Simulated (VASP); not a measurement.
# HgPd (P4/mmm) in VASP: notebook

The runs below take HgPd through single point, with PBEsol.

All numbers are computed with VASP 6.6.1; they aren't measurements. Logs are shortened: lines on timing, memory, paths and dates and some standing lists are left out, and cuts for length are marked.

## (1) The cell of the first run

Symmetry: P4/mmm, No. 123, tetragonal system. The conventional cell has a = 3.019 Å, b = 3.019 Å, c = 3.721 Å, α = 90.00°, β = 90.00°, γ = 90.00°. Hg (site symmetry 4/mmm) has 8 Pd at 2.83 Å and 6 Hg at 3.02 to 3.72 Å within 3.8 Å. Within 3.8 Å of Pd (site symmetry 4/mmm) lie 8 Hg at 2.83 Å and 6 Pd at 3.02 to 3.72 Å.

## (2) Single point, PBEsol

The input, INCAR:

```
SYSTEM = HgPd
PREC = Accurate
ENCUT = 540
EDIFF = 1E-6
ISMEAR = -1
SIGMA = 0.1
LREAL = .FALSE.
LASPH = .TRUE.
NELM = 120
ALGO = Normal
ISIF = 2
LWAVE = .FALSE.
LCHARG = .TRUE.
GGA = PS
LELF = .TRUE.
LVHAR = .TRUE.
NBANDS = 26
GGA_COMPAT = .FALSE.
```

The input, KPOINTS:

```
Automatic mesh
0
G
  10 10 10
  0 0 0
```

The input, POSCAR:

```
HgPd
1.0
    3.0188280738      0.0000000000      0.0000000000
    0.0000000000      3.0188280738      0.0000000000
    0.0000000000      0.0000000000      3.7212357402
Hg Pd
1 1
Direct
    0.0000000000      0.0000000000      0.0000000000
    0.5000000000      0.5000000000      0.5000000000
```

Potentials or basis: VASP PAW PBE potentials, release 64 (Hg_sv_GW, Pd_sv_GW).

The run is started by

```bash
$ cat potpaw_PBE.64/Hg_sv_GW/POTCAR potpaw_PBE.64/Pd_sv_GW/POTCAR > POTCAR
$ mpirun -np 1 vasp_std > vasp.out
```

OUTCAR:

```text
SYSTEM = HgPd
   PREC = Accurate
   ENCUT = 540
   EDIFF = 1E-6
   ISMEAR = -1
   LREAL = .FALSE.
   LASPH = .TRUE.
   NELM = 120
   ISIF = 2
   GGA = PS

 ion  position               nearest neighbor table
   1  0.000  0.000  0.000-   2 2.83   2 2.83   2 2.83   2 2.83   2 2.83   2 2.83   2 2.83   2 2.83

   2  0.500  0.500  0.500-   1 2.83   1 2.83   1 2.83   1 2.83   1 2.83   1 2.83   1 2.83   1 2.83

  LATTYP: Found a simple tetragonal cell.
 ALAT       =     3.0188280738
 C/A-ratio  =     1.2326756109

  Lattice vectors:

 A1 = (   3.0188280738,   0.0000000000,   0.0000000000)
 A2 = (   0.0000000000,   3.0188280738,   0.0000000000)
 A3 = (   0.0000000000,   0.0000000000,   3.7212357402)

Analysis of symmetry for initial positions (statically):
=====================================================================
 Subroutine PRICEL returns:
 Original cell was already a primitive cell.

 Routine SETGRP: Setting up the symmetry group for a
 simple tetragonal supercell.

 Subroutine GETGRP returns: Found 16 space group operations
 (whereof 16 operations were pure point group operations)
 out of a pool of 16 trial point group operations.

The static configuration has the point symmetry D_4h.

Analysis of symmetry for dynamics (positions and initial velocities):
=====================================================================
 Subroutine PRICEL returns:
 Original cell was already a primitive cell.

 Routine SETGRP: Setting up the symmetry group for a
 simple tetragonal supercell.

 Subroutine GETGRP returns: Found 16 space group operations
 (whereof 16 operations were pure point group operations)
 out of a pool of 16 trial point group operations.

The dynamic configuration has the point symmetry D_4h.

 Subroutine INISYM returns: Found 16 space group operations
 (whereof 16 operations are pure point group operations),
 and found     1 'primitive' translations

----------------------------------------------------------------------------------------

                                     Primitive cell

  volume of cell :      33.9128

  direct lattice vectors                    reciprocal lattice vectors
     3.018828074  0.000000000  0.000000000     0.331254373  0.000000000  0.000000000
     0.000000000  3.018828074  0.000000000     0.000000000  0.331254373  0.000000000
     0.000000000  0.000000000  3.721235740     0.000000000  0.000000000  0.268727936

  length of vectors
     3.018828074  3.018828074  3.721235740     0.331254373  0.331254373  0.268727936

  position of ions in fractional coordinates (direct lattice)
     0.000000000  0.000000000  0.000000000
     0.500000000  0.500000000  0.500000000

  ion indices of the primitive-cell ions
   primitive index   ion index
                 1           1
                 2           2

----------------------------------------------------------------------------------------

 KPOINTS: Automatic mesh

Automatic generation of k-mesh.
 Grid dimensions read from file:
 generate k-points for:   10   10   10

 Generating k-lattice:

  Cartesian coordinates                     Fractional coordinates (reciprocal lattice)
     0.033125437  0.000000000  0.000000000     0.100000000  0.000000000  0.000000000
     0.000000000  0.033125437  0.000000000     0.000000000  0.100000000  0.000000000
     0.000000000  0.000000000  0.026872794     0.000000000  0.000000000  0.100000000

  Length of vectors
     0.033125437  0.033125437  0.026872794

  Shift w.r.t. Gamma in fractional coordinates (k-lattice)
     0.000000000  0.000000000  0.000000000

 Subroutine IBZKPT returns following result:
 ===========================================

 Found    126 irreducible k-points:

 Following reciprocal coordinates:
            Coordinates               Weight
  0.000000  0.000000  0.000000      1.000000
  0.100000  0.000000  0.000000      4.000000
  0.200000  0.000000  0.000000      4.000000
  0.300000  0.000000  0.000000      4.000000
  0.400000  0.000000  0.000000      4.000000
  0.500000  0.000000  0.000000      2.000000
[... 16 lines left out ...]
  0.100000  0.000000  0.100000      8.000000
  0.200000  0.000000  0.100000      8.000000
 [... further k-points ...]
   k-points           NKPTS =    126   k-points in BZ     NKDIM =    126   number of bands    NBANDS=     26
   number of dos      NEDOS =    301   number of ions     NIONS =      2
   total plane-waves  NPLWV =  16128
   dimension x,y,z NGX =    24 NGY =   24 NGZ =   28
   dimension x,y,z NGXF=    48 NGYF=   48 NGZF=   56
   ions per type =               1   1
   NGX,Y,Z   is equivalent  to a cutoff of  13.22, 13.22, 12.51 a.u.
   NGXF,Y,Z  is equivalent  to a cutoff of  26.43, 26.43, 25.02 a.u.
 SYSTEM =  HgPd
   PREC   = accura    normal or accurate (medium, high low for compatibility)
   ISTART =      0    job   : 0-new  1-cont  2-samecut
   ICHARG =      2    charge: 1-file 2-atom 10-const
   ISPIN  =      1    spin polarized calculation?
   LNONCOLLINEAR =      F non collinear calculations
   LSORBIT =      F    spin-orbit coupling
   LASPH  =      T    aspherical Exc in radial PAW
   ENCUT  =  540.0 eV  39.69 Ry    6.30 a.u.   5.72  5.72  7.05*2*pi/ulx,y,z
   NELM   =    120;   NELMIN=  2; NELMDL= -5     # of ELM steps
   EDIFF  = 0.1E-05   stopping-criterion for ELM
   LREAL  =      F    real-space projection
   EDIFFG = 0.1E-04   stopping-criterion for IOM
   NSW    =      0    number of steps for IOM
   IBRION =     -1    ionic relax: 0-MD 1-quasi-New 2-CG
   NFREE  =      0    steps in history (QN), initial steepest desc. (CG)
   ISIF   =      2    stress and relaxation
   ISYM   =      2    0-nonsym 1-usesym 2-fastsym
   POTIM  = 0.5000    time-step for ionic-motion
   TEBEG  =    0.0;   TEEND  =   0.0 temperature during run
   PSTRESS=    0.0 pullay stress
   NELECT =      38.0000    total number of electrons
   NUPDOWN=      -1.0000    fix difference up-down
   EMIN   =  10.00;   EMAX   =-10.00  energy-range for DOS
   EFERMI =   0.00;   METHOD = LEGACY
   ISMEAR =    -1;   SIGMA  =   0.10  broadening in eV -4-tet -1-fermi 0-gaus
   EFERMI_NEDOS =   21; number of points for ismear=-14 and -15
   IALGO  =     38    algorithm
   IMIX   =      4    mixing-type and parameters
     AMIX     =   0.40;   BMIX     =  1.00
     AMIX_MAG =   1.60;   BMIX_MAG =  1.00
  volume/ion in A,a.u.               =      16.96       114.43
  Fermi-wavevector in a.u.,A,eV,Ry     =   1.700388  3.213268 39.338791  2.891320
  Thomas-Fermi vector in A             =   2.780532
   LORBIT       =      0    0 simple, 1 ext, 2 COOP (PROOUT), +10 PAW based schemes
   GGA     = PS    functional components
   LHFCALC =     F    Hartree Fock is set to
   AEXX    =    0.0000 exact exchange contribution
   IVDW    =     0    specifies the selected vdW correction
   LEPSILON=     F    determine dielectric tensor
   LRPA    =     F    only Hartree local field effects (RPA)
 non-spin polarized calculation
  energy-cutoff  :      540.00
  volume of cell :       33.91
 maximum number of plane-waves:       992
 NGX is ok and might be reduce to    24
   NGX = 11   NGY = 11   NGZ = 15

 number of electron      37.9999991 magnetization

 Free energy of the ion-electron system (eV)
  ---------------------------------------------------
  ext. energy  EPLUGINS =         0.00000000
  ---------------------------------------------------
  free energy    TOTEN  =        -5.59039702 eV

  energy without entropy =       -5.56862457  energy(sigma->0) =       -5.57951080

 E-fermi :   8.4433     XC(G=0): -13.2211

 val. band max:        8.4340725996   @ k =   0.4000   0.4000   0.2000
 cond. band min:       8.4680541274   @ k =   0.5000   0.2000   0.3000
 fundamental gap:      0.0339815278
 Fermi energy:         8.4433099472

 k-point     1 :       0.0000    0.0000    0.0000
  band No.  band energies     occupation
      1    -106.8843      2.00000
      2     -75.6844      2.00000
      3     -55.1629      2.00000
      4     -55.1629      2.00000
      5     -55.1575      2.00000
      6     -41.4860      2.00000
[... 18 lines left out ...]
     25      23.4688      0.00000
     26      24.8937      0.00000

 k-point     2 :       0.1000    0.0000    0.0000
  band No.  band energies     occupation
      1    -106.8842      2.00000
      2     -75.6840      2.00000
      3     -55.1670      2.00000
      4     -55.1625      2.00000
      5     -55.1571      2.00000
      6     -41.4853      2.00000
[... 18 lines left out ...]
     25      23.9726      0.00000
     26      25.4236      0.00000

 k-point     3 :       0.2000    0.0000    0.0000
  band No.  band energies     occupation
      1    -106.8839      2.00000
      2     -75.6827      2.00000
      3     -55.1782      2.00000
      4     -55.1616      2.00000
      5     -55.1561      2.00000
      6     -41.4838      2.00000
[... 18 lines left out ...]
     25      23.8105      0.00000
     26      24.0300      0.00000

 k-point     4 :       0.3000    0.0000    0.0000
  band No.  band energies     occupation
      1    -106.8836      2.00000
      2     -75.6811      2.00000
      3     -55.1919      2.00000
      4     -55.1605      2.00000
      5     -55.1548      2.00000
      6     -41.4817      2.00000
[... 18 lines left out ...]
     25      23.0548      0.00000
     26      23.7054      0.00000
[... 496 lines left out ...]
      1    -106.8843      2.00000
      2     -75.6844      2.00000
      3     -55.1628      2.00000
      4     -55.1628      2.00000
      5     -55.1576      2.00000
      6     -41.4866      2.00000
[... 18 lines left out ...]
     25      23.3828      0.00000
     26      24.8592      0.00000

 k-point    23 :       0.1000    0.0000    0.1000
  band No.  band energies     occupation
      1    -106.8842      2.00000
      2     -75.6839      2.00000
      3     -55.1670      2.00000
      4     -55.1625      2.00000
      5     -55.1573      2.00000
      6     -41.4862      2.00000
[... 18 lines left out ...]
     25      23.8949      0.00000
     26      25.1095      0.00000

 k-point    24 :       0.2000    0.0000    0.1000
  band No.  band energies     occupation
      1    -106.8839      2.00000
      2     -75.6827      2.00000
      3     -55.1782      2.00000
      4     -55.1615      2.00000
      5     -55.1564      2.00000
      6     -41.4847      2.00000
[... 18 lines left out ...]
     25      23.8595      0.00000
     26      24.3316      0.00000

 [... further k-points ...]

------------------------ aborting loop because EDIFF is reached ----------------------------------------

  FORCE on cell =-STRESS in cart. coord.  units (eV):
  Direction    XX          YY          ZZ          XY          YZ          ZX
  --------------------------------------------------------------------------------------
  -------------------------------------------------------------------------------------
  Total       -0.2671661     -0.2671661     -0.2710727      0.0000000      0.0000000      0.0000000
  in kB      -12.6219967    -12.6219967    -12.8065596      0.0000000      0.0000000      0.0000000
  external PRESSURE =     -12.6835176 kB  Pullay stress =       0.0000000 kB

 VOLUME and BASIS-vectors are now :
 -----------------------------------------------------------------------------
  energy-cutoff  :      540.00
  volume of cell :       33.91
      direct lattice vectors                 reciprocal lattice vectors
     3.018828074  0.000000000  0.000000000     0.331254373  0.000000000  0.000000000
     0.000000000  3.018828074  0.000000000     0.000000000  0.331254373  0.000000000
     0.000000000  0.000000000  3.721235740     0.000000000  0.000000000  0.268727936

 POSITION                                       TOTAL-FORCE (eV/Angst)
 -----------------------------------------------------------------------------------
      0.00000      0.00000      0.00000         0.000000      0.000000      0.000000
      1.50941      1.50941      1.86062         0.000000      0.000000      0.000000
 -----------------------------------------------------------------------------------
    total drift:                                0.000000      0.000000     -0.000000

  FREE ENERGIE OF THE ION-ELECTRON SYSTEM (eV)
  ---------------------------------------------------
  free  energy   TOTEN  =        -5.5903970206 eV

  energy  without entropy=       -5.5686245706  energy(sigma->0) =       -5.57951080
```

It took 1.8 min on 1 thread of AMD EPYC 7R43 (Zen 3), shared host; peak memory 0.25 GiB.

Results:

- Free energy: -5.5904 eV
- Pressure: -1.3 GPa
- Band gap on the k mesh: zero (bands 19 and 20 overlap by 3.80 eV)

Caveat: the PAW data sets were made with another functional, which shifts forces and pressure a little; spin-orbit coupling is left out, which moves the levels of the heavy elements.

## (3) Single point, PBEsol

The input, INCAR:

```
PREC = Accurate
ENCUT = 540
EDIFF = 1E-6
ISMEAR = -1
SIGMA = 0.1
LREAL = False
LASPH = True
NELM = 120
ALGO = Normal
ISIF = 2
LWAVE = False
LCHARG = False
GGA = PS
NBANDS = 26
GGA_COMPAT = False
```

The input, KPOINTS:

```
regular mesh
0
Gamma
  10 10 10
```

POSCAR is that of step 2.

Potentials or basis: VASP PAW PBE potentials, release 64 (Hg_sv_GW, Pd_sv_GW).

The run is started by

```bash
$ cat potpaw_PBE.64/Hg_sv_GW/POTCAR potpaw_PBE.64/Pd_sv_GW/POTCAR > POTCAR
$ mpirun -np 1 vasp_std > vasp.out
```

It took 91 s on 1 thread of Intel Xeon Platinum 8175M at 2.50GHz (Skylake/Cascade Lake), shared host; peak memory 0.28 GiB.

It converged, with:

* Free energy: -5.5904 eV
* Pressure: -1.3 GPa
* Band gap on the k mesh: zero (bands 19 and 20 overlap by 3.80 eV)

Levels at points of the mesh, in eV from the Fermi level:
```csv
k point,band 17,band 18,band 19,band 20,band 21,band 22
"(0.00, 0.00, 0.00)",-1.48,-1.48,-1.33,2.52,8.18,8.18
"(0.50, 0.00, 0.00)",-3.46,-2.42,-1.94,0.27,9.82,10.10
"(0.50, 0.50, 0.00)",-1.63,-0.78,-0.04,-0.04,3.26,6.44
"(0.00, 0.00, 0.50)",-2.35,-2.35,-1.89,-1.50,12.79,12.79
"(0.50, 0.00, 0.50)",-1.52,-1.46,-1.33,-0.86,2.00,4.49
"(0.50, 0.50, 0.50)",-1.67,-0.77,1.64,5.43,5.43,6.43
```

Caveat: the PAW data sets were made with another functional, which shifts forces and pressure a little; spin-orbit coupling is left out, which moves the levels of the heavy elements.
